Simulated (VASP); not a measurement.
# LaBr3 (P6_3/m) in VASP: a series of runs, part 2 of 2

VASP 6.6.1.

## Step 3: Single point, LDA (volume changed by +8%)

The input, INCAR:

```
  ALGO = Normal
  EDIFF = 1E-7
  ENCUT = 520
  GGA = CA
  ISIF = 2
  ISMEAR = 0
  LASPH = True
  LCHARG = False
  LREAL = False
  LUSENCCL = False
  LWAVE = False
  NBANDS = 42
  NELM = 80
  PREC = Accurate
  SIGMA = 0.01
```

The input, KPOINTS:

```
k-points
0
Gamma
  2 2 3
```

The input, POSCAR:

```
LaBr3
1.0
    8.1717698521      0.0000000000      0.0000000000
   -4.0858849260      7.0769602858      0.0000000000
    0.0000000000      0.0000000000      4.6291442843
La Br
2 6
Direct
    0.3333333333      0.6666666667      0.2500000000
    0.6666666667      0.3333333333      0.7500000000
    0.3937661396      0.3058621373      0.2500000000
    0.0879040023      0.3937661396      0.7500000000
    0.6941378627      0.0879040023      0.2500000000
    0.6062338604      0.6941378627      0.7500000000
    0.9120959977      0.6062338604      0.2500000000
    0.3058621373      0.9120959977      0.7500000000
```

Potentials or basis: VASP PAW LDA potentials, release 64 (La, Br).

Command:

```bash
> cat potpaw_LDA.64/La/POTCAR potpaw_LDA.64/Br/POTCAR > POTCAR
> mpirun -np 1 vasp_std > vasp.out
```

OUTCAR:

```text
EDIFF = 1E-7
   ENCUT = 520
   GGA = CA
   ISIF = 2
   ISMEAR = 0
   LASPH = True
   LREAL = False
   NELM = 80
   PREC = Accurate

 ion  position               nearest neighbor table
   1  0.333  0.667  0.250-   8 3.14   8 3.14   4 3.14   4 3.14   6 3.14   6 3.14   7 3.22   5 3.22
                             3 3.22
   2  0.667  0.333  0.750-   5 3.14   5 3.14   7 3.14   7 3.14   3 3.14   3 3.14   4 3.22   8 3.22
                             6 3.22
   3  0.394  0.306  0.250-   2 3.14   2 3.14   1 3.22
   4  0.088  0.394  0.750-   1 3.14   1 3.14   2 3.22
   5  0.694  0.088  0.250-   2 3.14   2 3.14   1 3.22
   6  0.606  0.694  0.750-   1 3.14   1 3.14   2 3.22
   7  0.912  0.606  0.250-   2 3.14   2 3.14   1 3.22
   8  0.306  0.912  0.750-   1 3.14   1 3.14   2 3.22

  LATTYP: Found a hexagonal cell.
 ALAT       =     8.1717698521
 C/A-ratio  =     0.5664800121

  Lattice vectors:

 A1 = (   8.1717698521,   0.0000000000,   0.0000000000)
 A2 = (  -4.0858849260,   7.0769602858,   0.0000000000)
 A3 = (   0.0000000000,   0.0000000000,   4.6291442843)

Analysis of symmetry for initial positions (statically):
=====================================================================
 Subroutine PRICEL returns:
 Original cell was already a primitive cell.

 Routine SETGRP: Setting up the symmetry group for a
 hexagonal supercell.

 Subroutine GETGRP returns: Found 12 space group operations
 (whereof  6 operations were pure point group operations)
 out of a pool of 24 trial point group operations.

The static configuration has the point symmetry S_6 .
 The point group associated with its full space group is C_6h.

Analysis of symmetry for dynamics (positions and initial velocities):
=====================================================================
 Subroutine PRICEL returns:
 Original cell was already a primitive cell.

 Routine SETGRP: Setting up the symmetry group for a
 hexagonal supercell.

 Subroutine GETGRP returns: Found 12 space group operations
 (whereof  6 operations were pure point group operations)
 out of a pool of 24 trial point group operations.

The dynamic configuration has the point symmetry S_6 .
 The point group associated with its full space group is C_6h.

 Subroutine INISYM returns: Found 12 space group operations
 (whereof  6 operations are pure point group operations),
 and found     1 'primitive' translations

----------------------------------------------------------------------------------------

                                     Primitive cell

  volume of cell :     267.7094

  direct lattice vectors                    reciprocal lattice vectors
     8.171769852  0.000000000  0.000000000     0.122372511  0.070651802 -0.000000000
    -4.085884926  7.076960286  0.000000000     0.000000000  0.141303605  0.000000000
     0.000000000  0.000000000  4.629144284     0.000000000 -0.000000000  0.216022647

  length of vectors
     8.171769852  8.171769852  4.629144284     0.141303605  0.141303605  0.216022647

  position of ions in fractional coordinates (direct lattice)
[... 43 lines left out ...]

 Found      4 irreducible k-points:

 Following reciprocal coordinates:
            Coordinates               Weight
  0.000000  0.000000  0.000000      1.000000
  0.500000  0.000000  0.000000      3.000000
  0.000000  0.000000  0.333333      2.000000
  0.500000  0.000000  0.333333      6.000000
   k-points           NKPTS =      4   k-points in BZ     NKDIM =      4   number of bands    NBANDS=     42
   number of dos      NEDOS =    301   number of ions     NIONS =      8
   total plane-waves  NPLWV = 147456
   dimension x,y,z NGX =    64 NGY =   64 NGZ =   36
   dimension x,y,z NGXF=   128 NGYF=  128 NGZF=   72
   ions per type =               2   6
   NGX,Y,Z   is equivalent  to a cutoff of  13.02, 13.02, 12.93 a.u.
   NGXF,Y,Z  is equivalent  to a cutoff of  26.04, 26.04, 25.86 a.u.
 SYSTEM =  unknown system
   PREC   = accura    normal or accurate (medium, high low for compatibility)
   ISTART =      0    job   : 0-new  1-cont  2-samecut
   ICHARG =      2    charge: 1-file 2-atom 10-const
   ISPIN  =      1    spin polarized calculation?
   LNONCOLLINEAR =      F non collinear calculations
   LSORBIT =      F    spin-orbit coupling
   LASPH  =      T    aspherical Exc in radial PAW
   ENCUT  =  520.0 eV  38.22 Ry    6.18 a.u.  15.19 15.19  8.61*2*pi/ulx,y,z
   NELM   =     80;   NELMIN=  2; NELMDL= -5     # of ELM steps
   EDIFF  = 0.1E-06   stopping-criterion for ELM
   LREAL  =      F    real-space projection
   EDIFFG = 0.1E-05   stopping-criterion for IOM
   NSW    =      0    number of steps for IOM
   IBRION =     -1    ionic relax: 0-MD 1-quasi-New 2-CG
   NFREE  =      0    steps in history (QN), initial steepest desc. (CG)
   ISIF   =      2    stress and relaxation
   ISYM   =      2    0-nonsym 1-usesym 2-fastsym
   POTIM  = 0.5000    time-step for ionic-motion
   TEBEG  =    0.0;   TEEND  =   0.0 temperature during run
   PSTRESS=    0.0 pullay stress
   NELECT =      64.0000    total number of electrons
   NUPDOWN=      -1.0000    fix difference up-down
   EMIN   =  10.00;   EMAX   =-10.00  energy-range for DOS
   EFERMI =   0.00;   METHOD = LEGACY
   ISMEAR =     0;   SIGMA  =   0.01  broadening in eV -4-tet -1-fermi 0-gaus
   EFERMI_NEDOS =   21; number of points for ismear=-14 and -15
   IALGO  =     38    algorithm
   IMIX   =      4    mixing-type and parameters
     AMIX     =   0.40;   BMIX     =  1.00
     AMIX_MAG =   1.60;   BMIX_MAG =  1.00
  volume/ion in A,a.u.               =      33.46       225.82
  Fermi-wavevector in a.u.,A,eV,Ry     =   1.016047  1.920050 14.045984  1.032351
  Thomas-Fermi vector in A             =   2.149368
   LORBIT       =      0    0 simple, 1 ext, 2 COOP (PROOUT), +10 PAW based schemes
   GGA     = CA    functional components
   LHFCALC =     F    Hartree Fock is set to
   AEXX    =    0.0000 exact exchange contribution
   IVDW    =     0    specifies the selected vdW correction
   LEPSILON=     F    determine dielectric tensor
   LRPA    =     F    only Hartree local field effects (RPA)
 non-spin polarized calculation
 Gauss-broadening in eV      SIGMA  =   0.01
  energy-cutoff  :      520.00
  volume of cell :      267.71
 maximum number of plane-waves:      7230
 NGX is ok and might be reduce to    64
   NGX = 31   NGY = 31   NGZ = 17

 number of electron      64.0000006 magnetization

 Free energy of the ion-electron system (eV)
  ---------------------------------------------------
  ext. energy  EPLUGINS =         0.00000000
  ---------------------------------------------------
  free energy    TOTEN  =       -39.84779000 eV

  energy without entropy =      -39.84779000  energy(sigma->0) =      -39.84779000

 E-fermi :   1.4092     XC(G=0):  -8.7086

 val. band max:        1.3421993887   @ k =   0.5000   0.0000   0.0000
 cond. band min:       4.1152651238   @ k =   0.0000   0.0000   0.3333
 fundamental gap:      2.7730657351
 Fermi energy:         1.4092187988

 k-point     1 :       0.0000    0.0000    0.0000
  band No.  band energies     occupation
      1     -30.2128      2.00000
      2     -30.2086      2.00000
      3     -14.1743      2.00000
      4     -14.1743      2.00000
      5     -13.9851      2.00000
      6     -13.9851      2.00000
[... 169 lines left out ...]
     41       4.2592      0.00000
     42       4.2841      0.00000

------------------------ aborting loop because EDIFF is reached ----------------------------------------

  FORCE on cell =-STRESS in cart. coord.  units (eV):
  Direction    XX          YY          ZZ          XY          YZ          ZX
  --------------------------------------------------------------------------------------
  -------------------------------------------------------------------------------------
  Total       -6.9918335     -6.9918335     -8.7410276      0.0000000      0.0000000     -0.0000000
  in kB      -41.8444689    -41.8444689    -52.3129813      0.0000001      0.0000000     -0.0000000
  external PRESSURE =     -45.3339730 kB  Pullay stress =       0.0000000 kB

 VOLUME and BASIS-vectors are now :
 -----------------------------------------------------------------------------
  energy-cutoff  :      520.00
  volume of cell :      267.71
      direct lattice vectors                 reciprocal lattice vectors
     8.171769852  0.000000000  0.000000000     0.122372511  0.070651802 -0.000000000
    -4.085884926  7.076960286  0.000000000     0.000000000  0.141303605  0.000000000
     0.000000000  0.000000000  4.629144284     0.000000000 -0.000000000  0.216022647

 POSITION                                       TOTAL-FORCE (eV/Angst)
 -----------------------------------------------------------------------------------
     -0.00000      4.71797      1.15729        -0.000000      0.000000      0.000000
      4.08588      2.35899      3.47186         0.000000     -0.000000      0.000000
      1.96805      2.16457      1.15729         0.160807      0.175060      0.000000
     -0.89055      2.78667      3.47186        -0.071202      0.226793     -0.000000
      5.31317      0.62209      1.15729        -0.232010      0.051733      0.000000
      2.11784      4.91239      3.47186        -0.160807     -0.175060      0.000000
      4.97644      4.29029      1.15729         0.071202     -0.226793      0.000000
     -1.22728      6.45487      3.47186         0.232010     -0.051733     -0.000000
 -----------------------------------------------------------------------------------
    total drift:                               -0.000001      0.000000     -0.000000

  FREE ENERGIE OF THE ION-ELECTRON SYSTEM (eV)
  ---------------------------------------------------
  free  energy   TOTEN  =       -39.8477899976 eV

  energy  without entropy=      -39.8477899976  energy(sigma->0) =      -39.84779000
```

Wall time 28 s (1 × NVIDIA H100 80GB with 1 thread of AMD EPYC 7R13 (Zen 3), shared host); peak memory 1.4 GiB.

What came out:

* Free energy: -39.8478 eV
* Pressure: -4.5 GPa
* Largest force: 0.238 eV/Å
* Band gap on the k mesh: 2.77 eV, indirect (least direct gap 2.83 eV)

Forces in eV/Å, atoms in the order of the input:
```
La   0.000  0.000  0.000
La   0.000  0.000  0.000
Br   0.161  0.175  0.000
Br  -0.071  0.227  0.000
Br  -0.232  0.052  0.000
Br  -0.161 -0.175  0.000
Br   0.071 -0.227  0.000
Br   0.232 -0.052  0.000
```

Levels at points of the mesh, in eV from the valence-band top:
| k point | band 28 | band 29 | band 30 | band 31 | band 32 | band 33 | band 34 | band 35 | band 36 | band 37 |
| --- | --- | --- | --- | --- | --- | --- | --- | --- | --- | --- |
| (0.00, 0.00, 0.00) | -0.88 | -0.45 | -0.18 | -0.02 | -0.02 | 2.82 | 2.83 | 2.83 | 2.83 | 2.87 |
| (0.50, 0.00, 0.00) | -0.83 | -0.62 | -0.59 | -0.28 | 0.00 | 2.83 | 2.83 | 2.84 | 2.87 | 2.89 |

Caveat: the k points lie up to 0.45 Å⁻¹ apart; spin-orbit coupling is left out, which moves the levels of the heavy elements. A k mesh can miss the band edges.
